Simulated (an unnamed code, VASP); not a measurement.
**Cross-check of Ti (Titanium) between VASP and the unnamed code**

One calculation is typed for both programs; each brings its own data sets. How far apart do they land? The cell is taken from a series of runs on this material, whose earlier steps may have relaxed, scaled, displaced or heated it; both programs get it as it stands.

Method: plane waves, with VASP 6.6.1 beside it; PBEsol, in the unnamed code.

## (1) The starting structure

The structure is hexagonal, space group P6_3/mmc (No. 194). Conventional cell: a = 2.900 Å, b = 2.900 Å, c = 4.588 Å, α = 90.00°, β = 90.00°, γ = 120.00°. Ti has 12 Ti at 2.84 to 2.90 Å nearest.

## (2) the unnamed code: zone-centre phonons, PBEsol

The unnamed code runs on its PAW soft_1 files.

Second derivatives magnify differences that forces hide, and they need a tight electronic threshold.

File input.yaml:

```yaml
crystal:
  lattice:
    - [2.90043546, 0.0, 0.0]
    - [-1.45021773, 2.5118507904, 0.0]
    - [0.0, 0.0, 4.588486561]
  atoms:
    - { symbol: Ti, position: [0.3333333333, 0.6666666667, 0.25] }
    - { symbol: Ti, position: [0.6666666667, 0.3333333333, 0.75] }
kpoints:
  mp_grid: { grid: [22, 22, 12] }
hamiltonian:
  xc: pbesol
  pseudopotentials: { kind: paw, paw: { folder: soft_1 }, xc_functional: pbe }
scf:
  occupations: { method: methfessel_paxton, width: 0.2 }
output:
  eigenvalues: true
phonons:
  method: dfpt
  qmesh: [2, 2, 2]
  temperatures: { t_max: 1000, t_step: 50 }
  qpath:
    path:
      - [[0.0, 0.0, 0.0], [0.5, 0.0, 0.0], [0.33333333, 0.33333333, 0.0], [0.0, 0.0, 0.0], [0.0, 0.0, 0.5], [0.5, 0.0, 0.5], [0.33333333, 0.33333333, 0.5], [0.0, 0.0, 0.5]]
      - [[0.5, 0.0, 0.5], [0.5, 0.0, 0.0]]
      - [[0.33333333, 0.33333333, 0.5], [0.33333333, 0.33333333, 0.0]]
    npoints: 10
basis:
  ecutwfc: 340
```

Command:

```console
dft run input.yaml --threads 4 --pin off --max-ram 8192MiB --backend cpu --events-out ev --progress --plain --runs-dir out
```

Numbers of over 12 decimals in the logs are rounded to 6 here.

What it wrote:

```text
Warning: basis.ecutwfc = 340 eV is below the records' recommended 420 eV, and the density's cutoff is lower with it unless basis.ecutrho_ratio is high enough to keep the records' density cutoff: compare with a run at a higher cutoff
Engine: dft, x86_64-unknown-linux-gnu
Pseudopotentials: kind: paw
Pseudopotential: Ti, paw, valence charge 12, recommended cutoff 420 eV (normal), soft_1/Ti.paw
Functional definition: PBEsol
  exchange = pbesol_x
  correlation = pbesol_c
Crystal: 2 atoms, lattice volume = 33.429 Å³
Basis set: ecut = 340 eV, 487 PW (Γ), exchange–correlation on 36×36×60 points (8 copies of the dense FFT grid, shifted against one another)
Bands: 16, of which v1, the nominal top of the filled ones, is band 12 counted from 1 (11 counted from 0)
Symmetry: 24 space group operations
k-points: 364 of 5808
Non-local potential: Ti, projectors of the file, l = 0: 3, l = 1: 2, l = 2: 3, l = 3: 1
PAW form: soft (Blöchl's): semilocal exchange-correlation on the pseudo side does not see the compensation charge
PAW frozen core: Ti, regenerated for the run's functional, and the local potential with it (the file was generated under x = pbe(κ = 0.804, μ = 0.219515), c = pbe(β = 0.066725))
PAW one-centre angular grid: Ti, 590 points (default); XC on 64 Gauss nodes
Initial density: superposition of atomic densities (chi_scale 0.1, normalization cell)
Initial wavefunctions: pseudopotential atomic-orbital guess
Functional: x = pbesol(κ = 0.804, μ = 0.123457), c = pbesol(β = 0.046)
SCF iter   1: F=—  HF=-4948.262735 eV  |F-HF|=—  |Δ(HF+E_count)|=         —  Δρ=6.44e-2  dr2=1.42e0  ethr=3.10e-3  ⟨swp⟩=4.2  Hψ=48483  notcnv=0
automatic band count: the SCF goes on with 20 bands, as 16 were too few: they end inside the smearing window of the response
preconditioner: auto → none  [metal: Δε(μ)=0.004 eV  Ē_g=4.730 eV  σ=0.200 eV  W_gap=0.02  n_scr=8 (ndim 8)  ℏωp=18.2 eV  f_vac=0.000  D(μ)=1.53/eV (n_scr^D=22)  sad-step TF]
SCF iter   2: F=—  HF=-4947.945337 eV  |F-HF|=—  |Δ(HF+E_count)|=   3.17e-1  S|Δr|=    0.00e0  Δρ=3.68e-2  dr2=4.86e-1  ethr=3.10e-3  ⟨swp⟩=2.0  Hψ=12262  notcnv=0  defer=508
SCF iter   3: F=—  HF=-4947.789223 eV  |F-HF|=—  |Δ(HF+E_count)|=   1.56e-1  S|Δr|=    0.00e0  Δρ=1.59e-3  dr2=3.61e-4  ethr=2.03e-3  ⟨swp⟩=2.9  Hψ=12921  notcnv=0  defer=508
SCF iter   4: F=—  HF=-4947.789174 eV  |F-HF|=—  |Δ(HF+E_count)|=   4.89e-5  S|Δr|=    0.00e0  Δρ=1.41e-4  dr2=5.36e-6  ethr=1.51e-6  ⟨swp⟩=2.0  Hψ=11995  notcnv=0  defer=480
SCF iter   5: F=—  HF=-4947.789176 eV  |F-HF|=—  |Δ(HF+E_count)|=   2.53e-6  S|Δr|=    0.00e0  Δρ=5.54e-5  dr2=7.92e-7  ethr=2.23e-8  ⟨swp⟩=2.0  Hψ=11285  notcnv=0  defer=480
SCF iter   6: F=—  HF=-4947.789178 eV  |F-HF|=—  |Δ(HF+E_count)|=   1.11e-6  S|Δr|=    0.00e0  Δρ=1.56e-5  dr2=6.55e-8  ethr=3.30e-9  ⟨swp⟩=2.3  Hψ=9609  notcnv=0  defer=480
SCF iter   7: F=—  HF=-4947.789178 eV  |F-HF|=—  |Δ(HF+E_count)|=   1.89e-8  S|Δr|=    0.00e0  Δρ=1.54e-6  dr2=5.80e-10  ethr=2.73e-10  ⟨swp⟩=3.0  Hψ=11427  notcnv=0  defer=480
SCF iter   8: F=-4947.789178 eV  HF=-4947.789178 eV  |F-HF|=2.73e-12  |Δ(HF+E_count)|=  1.32e-10  S|Δr|=    0.00e0  Δρ=6.15e-8  dr2=7.27e-13  ethr=1.00e-12  ⟨swp⟩=6.6  Hψ=32399  notcnv=0
SCF 1 converged in 8 iterations: F = -4947.789178 eV  dr2 = 7.27e-13
  greatest PAW one-centre occupation: 0.999 electrons in one spin orbital (limit 2), on the Ti atom at site 1 (counted from 0), in its partial waves of l = 0
NSCF: frozen V_eff on 364 k-points
NSCF: frozen V_eff on 931 k-points
DFPT response loops at q = (0, 0, 0) (fractional): preconditioner auto → Kerker (q_TF=auto, 2.582 Å⁻¹) (partly filled bands, converged f_vac=0.000); β = 1.00, the filter's whole step (`scf.mixing.beta` (0.50) is not read by the response loops under this deck's `scf.mixing.preconditioner`; to damp them name `kerker` or `kerker_dos`, under which they read `scf.mixing.beta`, and type it under 1.00, their step now; both keys bind the ground state too); Broyden in place of MSR1
NSCF: frozen V_eff on 1862 k-points
DFPT response loops at q = (0, 0, -0.5) (fractional): mixed as the last ones told, above
NSCF: frozen V_eff on 1862 k-points
DFPT response loops at q = (0, -0.5, 0) (fractional): mixed as the last ones told, above
NSCF: frozen V_eff on 1862 k-points
DFPT response loops at q = (0, -0.5, -0.5) (fractional): mixed as the last ones told, above
SCF converged after 8 iterations
Stability not checked: this state was not tested for a lower state beside it, because cold or Methfessel-Paxton smearing, or corrected tetrahedra, fill the levels in a way that the test cannot read (fill_not_monotonic; see scf.lower_state_search)
Free energy (F): -4947.789178 eV
Harris-Foulkes:  -4947.789178 eV  (|F-HF|=2.73e-12)
Internal energy: -4947.793890 eV  (E = F + TS)
E sigma→0 (E₀):  -4947.790356 eV
Entropy (-TS):   0.004713 eV (2.356 meV/atom)
Fermi energy:    13.786142 eV
--- Per-component energies (eV) ---
  E_band       = -302.322108
  E_kinetic    = 563.692551
  E_local      = -1704.456416  (includes V_loc(G=0)·N_el)
  E_nonlocal   = 123.862534
  E_hartree    = 676.497258
  E_xc         = -230.886499
  E_vxc        = -290.482225  (∫ρ·V_xc dr)
  E_paw        = -2034.859133  (= ΣΔE_a)
  E_vpaw       = -347.932808  (= ΣTr[D̂ρ^β])
  E_aug_tail   = -0.000239  (compensation charges beyond the density's cutoff)
  E_ewald      = -2341.922715
  E_core_change = 0.278769  (= ΣΔE_core)
  E_smearing   = 0.004713  (= −TS)
  E_closure    = -0.000000  (closes the sum)
  Σ components = -4947.789178   (vs F -4947.789178, Δ=0.00e0)
--- Band table (eV; the first three rows and the last of 364) ---
  k-point 0: bands = [... 8 lower, 7.5024, 10.9865, 14.5660, 14.5660, 14.6582, 14.7029, 15.0999, 15.0999, ... 4 higher]
  k-point 1: bands = [... 8 lower, 7.5632, 10.9626, 14.5339, 14.5339, 14.5463, 14.6681, 15.0645, 15.0645, ... 4 higher]
  k-point 2: bands = [... 8 lower, 7.7440, 10.8751, 14.2747, 14.4642, 14.4642, 14.5694, 14.9682, 14.9682, ... 4 higher]
  k-point 363: bands = [... 8 lower, 12.3556, 12.3556, 12.7436, 12.7436, 13.5727, 13.5727, 15.5201, 15.5201, ... 4 higher]
--- Phonons (Γ-DFPT): 2 representative perturbations + reference (Σ response iterations 6) ---
  ASR residual: 1.788e-5 → 0.000e0 eV/Å²; symmetrization residual: 6.234e-12 eV/Å²
  ASR residual per site (eV/Å²): 1.79e-5 1.79e-5
  Γ frequencies (cm⁻¹): 0.00 0.00 0.00 127.27 127.27 193.04
--- Phonons (arbitrary-q DFPT): 4 irreducible q on the 2×2×2 mesh ---
  q = [0.0000, 0.0000, 0.0000] (star 1, of the zone-centre solve; hermiticity 4.37e-14, symmetrization 1.90e-12): -0.00 -0.00 -0.00 127.27 127.27 193.04
  q = [0.0000, 0.0000, -0.5000] (star 1, 2 solved perturbations in 1295 linear systems a pass and spin channel, the states on 931 of 5808 k-point pairs; hermiticity 5.09e-12, symmetrization 2.55e-12): 87.39 87.39 87.39 87.39 193.16 193.16
  q = [0.0000, -0.5000, 0.0000] (star 3, 3 solved perturbations on 931 of 5808 k-point pairs; hermiticity 1.75e-13, symmetrization 1.59e-14): 104.68 115.18 219.20 233.66 252.30 258.60
  q = [0.0000, -0.5000, -0.5000] (star 3, 3 solved perturbations on 931 of 5808 k-point pairs; hermiticity 5.53e-7, symmetrization 2.83e-14): 179.80 179.80 180.02 180.02 279.96 279.96
  sum rule: each row above includes the acoustic sum rule's correction from the zone centre's row sums; it moved no ω² by more than (0.32 cm⁻¹)²
  mesh force constants: q→R imaginary residual 1.54e-17; ASR residual 1.788e-5 → 0.000e0 eV/Å²; symmetrization residual 6.217e-15 eV/Å²
  interpolated dispersion: 93 rows × 6 modes
  density of states and harmonic sums: on the 24×24×14 q-mesh, interpolated from the force constants of a 2×2×2 supercell (no non-analytic term)
  largest difference from the sums on the solved wave vectors: F 5.52e-2 eV, S 8.75e-5 and C_V 3.23e-5 eV/K
  zero-point energy: 0.069042 eV/cell   skipped modes (ω ≤ 0): 3   left out of the sums: 6.20e-5 of the cell's modes: C_V's classical limit lies that fraction below 3 k_B per atom; for a crystal, a wire or a layer, F and S can be off by more, and a phonons.interpolated_qmesh denser along its periods is the remedy for the sampling
```

Run time: 3.2 min. Hardware: 4 threads of Intel Xeon at 2.50GHz (Skylake/Cascade Lake), shared host; peak memory 1.6 GiB.

The column dr2 measures how far the density is from self-consistency, as an energy; F and HF (Harris–Foulkes) agree once it is small.

(Continued in part 2 of 2.)

[Lines on the potential files, build, host, timing and source positions are cut from VASP's logs without a mark.]

[Logs are printed without paths, hosts, clocks, repeated set-up lines and the standing remarks that a program may print on its own settings, such as how far it seeks lower states.]

[Hosts, paths, dates, database ids (printed as entryN), source tags and the programs' standing remarks are cut or masked in the printed files.]

[VASP runs that did not converge can be left out without a line of their own.]
